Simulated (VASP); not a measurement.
# SrCa (R-3m) in VASP: further runs

The runs below take SrCa through single point, with PBEsol.

Program: VASP 6.6.1. These are calculated values, not measurements. Logs are shortened: lines on timing, memory, paths and dates and some standing lists are left out, and cuts for length are marked.

## Step 1: The cell of the first run

Symmetry: R-3m, No. 166, trigonal system. Conventional cell: a = 4.048 Å, b = 4.048 Å, c = 19.476 Å, α = 90.00°, β = 90.00°, γ = 120.00°. Within 5.2 Å of Sr (site symmetry -3m) lie 6 Ca at 4.00 Å and 6 Sr at 4.05 Å. Ca (site symmetry -3m) has 6 Sr at 4.00 Å and 6 Ca at 4.05 Å within 5.2 Å.

## Step 2: Single point, PBEsol (strained)

File INCAR:

```
PREC = Accurate ; ENCUT = 520
EDIFF = 1E-7 ; ISMEAR = 0
SIGMA = 0.1 ; LREAL = False
LASPH = True ; NELM = 100
ALGO = Normal ; ISIF = 2
LWAVE = False ; LCHARG = False
GGA = PS ; NBANDS = 17
```

File KPOINTS:

```
Automatic mesh
0
Gamma
  12 12 12
```

File POSCAR:

```
SrCa
1.0
    2.0238145716      1.1684498877      6.4920598999
   -2.0238145716      1.1684498877      6.4920598999
    0.0000000000     -2.3368997753      6.4920598999
Sr Ca
1 1
Direct
    0.5000000000      0.5000000000      0.5000000000
    0.0000000000      0.0000000000      0.0000000000
```

Potentials or basis: VASP PAW PBE potentials, release 64 (Sr_sv, Ca_sv).

Run with:

```bash
$ cat potpaw_PBE.64/Sr_sv/POTCAR potpaw_PBE.64/Ca_sv/POTCAR > POTCAR
$ mpirun -np 1 vasp_std > vasp.out
```

OUTCAR:

```text
PREC = Accurate
   ENCUT = 520
   EDIFF = 1E-7
   ISMEAR = 0
   LREAL = False
   LASPH = True
   NELM = 100
   ISIF = 2
   GGA = PS

 ion  position               nearest neighbor table
   1  0.500  0.500  0.500-   2 4.00   2 4.00   2 4.00   2 4.00   2 4.00   2 4.00
   2  0.000  0.000  0.000-   1 4.00   1 4.00   1 4.00   1 4.00   1 4.00   1 4.00

  LATTYP: Found a trigonal (rhomboedric) cell.
 ALAT       =     6.8998508900
 COS(alpha) =     0.8279352048

  Lattice vectors:

 A1 = (   2.0238145716,   1.1684498877,   6.4920598999)
 A2 = (  -2.0238145716,   1.1684498877,   6.4920598999)
 A3 = (   0.0000000000,  -2.3368997753,   6.4920598999)

Analysis of symmetry for initial positions (statically):
=====================================================================
 Subroutine PRICEL returns:
 Original cell was already a primitive cell.

 Routine SETGRP: Setting up the symmetry group for a
 trigonal (rhombohedral) supercell.

 Subroutine GETGRP returns: Found 12 space group operations
 (whereof 12 operations were pure point group operations)
 out of a pool of 12 trial point group operations.

The static configuration has the point symmetry D_3d.

Analysis of symmetry for dynamics (positions and initial velocities):
=====================================================================
 Subroutine PRICEL returns:
 Original cell was already a primitive cell.

 Routine SETGRP: Setting up the symmetry group for a
 trigonal (rhombohedral) supercell.

 Subroutine GETGRP returns: Found 12 space group operations
 (whereof 12 operations were pure point group operations)
 out of a pool of 12 trial point group operations.

The dynamic configuration has the point symmetry D_3d.

 Subroutine INISYM returns: Found 12 space group operations
 (whereof 12 operations are pure point group operations),
 and found     1 'primitive' translations

----------------------------------------------------------------------------------------

                                     Primitive cell

  volume of cell :      92.1117

  direct lattice vectors                    reciprocal lattice vectors
     2.023814572  1.168449888  6.492059900     0.247058207  0.142639123  0.051344772
[... 82 lines left out ...]
   LSORBIT =      F    spin-orbit coupling
   LASPH  =      T    aspherical Exc in radial PAW
   ENCUT  =  520.0 eV  38.22 Ry    6.18 a.u.  12.83 12.83 12.83*2*pi/ulx,y,z
   NELM   =    100;   NELMIN=  2; NELMDL= -5     # of ELM steps
   EDIFF  = 0.1E-06   stopping-criterion for ELM
   LREAL  =      F    real-space projection
   EDIFFG = 0.1E-05   stopping-criterion for IOM
   NSW    =      0    number of steps for IOM
   IBRION =     -1    ionic relax: 0-MD 1-quasi-New 2-CG
   NFREE  =      0    steps in history (QN), initial steepest desc. (CG)
   ISIF   =      2    stress and relaxation
   ISYM   =      2    0-nonsym 1-usesym 2-fastsym
   POTIM  = 0.5000    time-step for ionic-motion
   TEBEG  =    0.0;   TEEND  =   0.0 temperature during run
   PSTRESS=    0.0 pullay stress
   NELECT =      20.0000    total number of electrons
   NUPDOWN=      -1.0000    fix difference up-down
   EMIN   =  10.00;   EMAX   =-10.00  energy-range for DOS
   EFERMI =   0.00;   METHOD = LEGACY
   ISMEAR =     0;   SIGMA  =   0.10  broadening in eV -4-tet -1-fermi 0-gaus
   EFERMI_NEDOS =   21; number of points for ismear=-14 and -15
   IALGO  =     38    algorithm
   IMIX   =      4    mixing-type and parameters
     AMIX     =   0.40;   BMIX     =  1.00
     AMIX_MAG =   1.60;   BMIX_MAG =  1.00
  volume/ion in A,a.u.               =      46.06       310.80
  Fermi-wavevector in a.u.,A,eV,Ry     =   0.983966  1.859426 13.173005  0.968189
  Thomas-Fermi vector in A             =   2.115163
   LORBIT       =      0    0 simple, 1 ext, 2 COOP (PROOUT), +10 PAW based schemes
   GGA     = PS    functional components
   LHFCALC =     F    Hartree Fock is set to
   AEXX    =    0.0000 exact exchange contribution
   IVDW    =     0    specifies the selected vdW correction
   LEPSILON=     F    determine dielectric tensor
   LRPA    =     F    only Hartree local field effects (RPA)
 non-spin polarized calculation
 Gauss-broadening in eV      SIGMA  =   0.10
  energy-cutoff  :      520.00
  volume of cell :       92.11
 maximum number of plane-waves:      2503
 NGX is ok and might be reduce to    54
   NGX = 25   NGY = 25   NGZ = 25

 number of electron      20.0000000 magnetization

 Free energy of the ion-electron system (eV)
  ---------------------------------------------------
  ext. energy  EPLUGINS =         0.00000000
  ---------------------------------------------------
  free energy    TOTEN  =        -3.93020297 eV

  energy without entropy =       -3.91427053  energy(sigma->0) =       -3.92223675

 E-fermi :   1.8602     XC(G=0):  -7.7712

 val. band max:        1.8591017100   @ k =  -0.3333   0.5000   0.0833
 cond. band min:       1.8684468690   @ k =  -0.2500   0.3333   0.2500
 fundamental gap:      0.0093451590
 Fermi energy:         1.8602138294

 k-point     1 :       0.0000    0.0000    0.0000
  band No.  band energies     occupation
      1     -40.1366      2.00000
      2     -34.3531      2.00000
      3     -21.2173      2.00000
      4     -21.1514      2.00000
      5     -21.1514      2.00000
      6     -16.3813      2.00000
[... 457 lines left out ...]
      4     -21.2057      2.00000
      5     -21.1808      2.00000
      6     -16.4918      2.00000
[... 9 lines left out ...]
     16       4.9146      0.00000
     17       5.7096      0.00000

 [... further k-points ...]

------------------------ aborting loop because EDIFF is reached ----------------------------------------

  FORCE on cell =-STRESS in cart. coord.  units (eV):
  Direction    XX          YY          ZZ          XY          YZ          ZX
  --------------------------------------------------------------------------------------
  -------------------------------------------------------------------------------------
  Total       -0.0607546     -0.0607546      0.1258935      0.0000000      0.0000000     -0.0000000
  in kB       -1.0567572     -1.0567572      2.1897735      0.0000000      0.0000000     -0.0000000
  external PRESSURE =       0.0254197 kB  Pullay stress =       0.0000000 kB

 VOLUME and BASIS-vectors are now :
 -----------------------------------------------------------------------------
  energy-cutoff  :      520.00
  volume of cell :       92.11
      direct lattice vectors                 reciprocal lattice vectors
     2.023814572  1.168449888  6.492059900     0.247058207  0.142639123  0.051344772
    -2.023814572  1.168449888  6.492059900    -0.247058207  0.142639123  0.051344772
     0.000000000 -2.336899775  6.492059900     0.000000000 -0.285278245  0.051344772

 POSITION                                       TOTAL-FORCE (eV/Angst)
 -----------------------------------------------------------------------------------
      0.00000      0.00000      9.73809         0.000000      0.000000     -0.000000
      0.00000      0.00000      0.00000         0.000000     -0.000000      0.000000
 -----------------------------------------------------------------------------------
    total drift:                                0.000000      0.000000      0.000000

  FREE ENERGIE OF THE ION-ELECTRON SYSTEM (eV)
  ---------------------------------------------------
  free  energy   TOTEN  =        -3.9302029657 eV

  energy  without entropy=       -3.9142705342  energy(sigma->0) =       -3.92223675
```

OSZICAR:

```text
N       E                     dE             d eps       ncg     rms          rms(c)
DAV:   1     0.138299409819E+03    0.13830E+03   -0.94285E+03  6434   0.104E+03
DAV:   2     0.364999614665E+01   -0.13465E+03   -0.13272E+03  7788   0.267E+02
DAV:   3    -0.373875781638E+01   -0.73888E+01   -0.73384E+01 11925   0.492E+01
DAV:   4    -0.393946713477E+01   -0.20071E+00   -0.20048E+00  8537   0.697E+00
DAV:   5    -0.394456111516E+01   -0.50940E-02   -0.50924E-02 10546   0.841E-01    0.134E+01
DAV:   6    -0.393521413308E+01    0.93470E-02   -0.15183E-02  9546   0.123E+00    0.775E+00
DAV:   7    -0.393024915843E+01    0.49650E-02   -0.22953E-02  7429   0.162E+00    0.253E-01
DAV:   8    -0.393016831911E+01    0.80839E-04   -0.23200E-03 10704   0.255E-01    0.799E-02
DAV:   9    -0.393018992834E+01   -0.21609E-04   -0.10294E-04  9524   0.552E-02    0.440E-02
DAV:  10    -0.393020199129E+01   -0.12063E-04   -0.15999E-05  8956   0.311E-02    0.131E-02
DAV:  11    -0.393020296272E+01   -0.97143E-06   -0.11133E-06  9751   0.698E-03    0.288E-03
DAV:  12    -0.393020317378E+01   -0.21106E-06   -0.12429E-07  6874   0.227E-03    0.105E-03
DAV:  13    -0.393020302821E+01    0.14557E-06   -0.33589E-08  4379   0.119E-03    0.427E-04
DAV:  14    -0.393020296567E+01    0.62536E-07   -0.13120E-08  3937   0.713E-04
   1 F= -.39302030E+01 E0= -.39222367E+01  d E =-.159324E-01
```

It took 12 min on 1 thread of AMD EPYC 7R43 (Zen 3), shared host; peak memory 0.56 GiB.

What came out:

```
Free energy            : -3.9302 eV
Pressure               : 0.0 GPa
Band gap on the k mesh : zero (bands 10 and 11 overlap by 0.11 eV)
```

Caveat: the cell differs from its parent crystal (strained); the PAW data sets were made with another functional, which shifts forces and pressure a little.

## Step 3: Single point, PBEsol (strained)

File INCAR:

```
SYSTEM = SrCa
PREC = Accurate ; ENCUT = 520
EDIFF = 1E-7 ; ISMEAR = 0
SIGMA = 0.1 ; LREAL = .FALSE.
LASPH = .TRUE. ; NELM = 100
ALGO = Normal ; ISIF = 2
LWAVE = .FALSE. ; LCHARG = .FALSE.
GGA = PS ; NBANDS = 17
```

File KPOINTS:

```
Automatic mesh
0
G
  12 12 12
  0 0 0
```

File POSCAR:

```
SrCa
1.0
    2.1010309959      1.2130308110      6.4405372185
   -2.1010309959      1.2130308110      6.4405372185
    0.0000000000     -2.4260616221      6.4405372185
Sr Ca
1 1
Direct
    0.5000000000      0.5000000000      0.5000000000
    0.0000000000      0.0000000000      0.0000000000
```

Potentials or basis: VASP PAW PBE potentials, release 64 (Sr_sv, Ca_sv).

Run with:

```bash
$ cat potpaw_PBE.64/Sr_sv/POTCAR potpaw_PBE.64/Ca_sv/POTCAR > POTCAR
$ mpirun -np 1 vasp_std > vasp.out
```

It took 15 min on 1 thread of AMD EPYC 7R43 (Zen 3), shared host; peak memory 0.59 GiB.

It converged, with:

| Item | Value |
| --- | --- |
| Free energy | -3.8992 eV |
| Pressure | -0.8 GPa |
| Band gap on the k mesh | zero (bands 10 and 11 overlap by 0.26 eV) |

Stress tensor (GPa, compression positive):
```
-1.24  0.00  0.00
 0.00 -1.24  0.00
 0.00  0.00  0.07
```

Levels at points of the mesh, in eV from the Fermi level:
```csv
k point,band 6,band 7,band 8,band 9,band 10,band 11,band 12,band 13,band 14,band 15
"(0.00, 0.00, 0.00)",-18.35,-18.24,-18.24,-3.78,-0.87,0.25,2.00,2.00,2.12,2.12
"(0.50, 0.00, 0.00)",-18.42,-18.33,-18.29,-0.96,-0.73,0.20,0.64,1.37,1.39,2.48
"(0.50, 0.50, 0.00)",-18.42,-18.32,-18.29,-1.14,-0.52,-0.11,0.47,1.05,1.94,2.41
"(0.50, 0.50, 0.50)",-18.35,-18.24,-18.24,-2.73,-2.71,1.48,1.53,2.21,2.21,2.61
```

Caveat: the cell differs from its parent crystal (strained); the PAW data sets were made with another functional, which shifts forces and pressure a little.

[end of part 1 of 2]
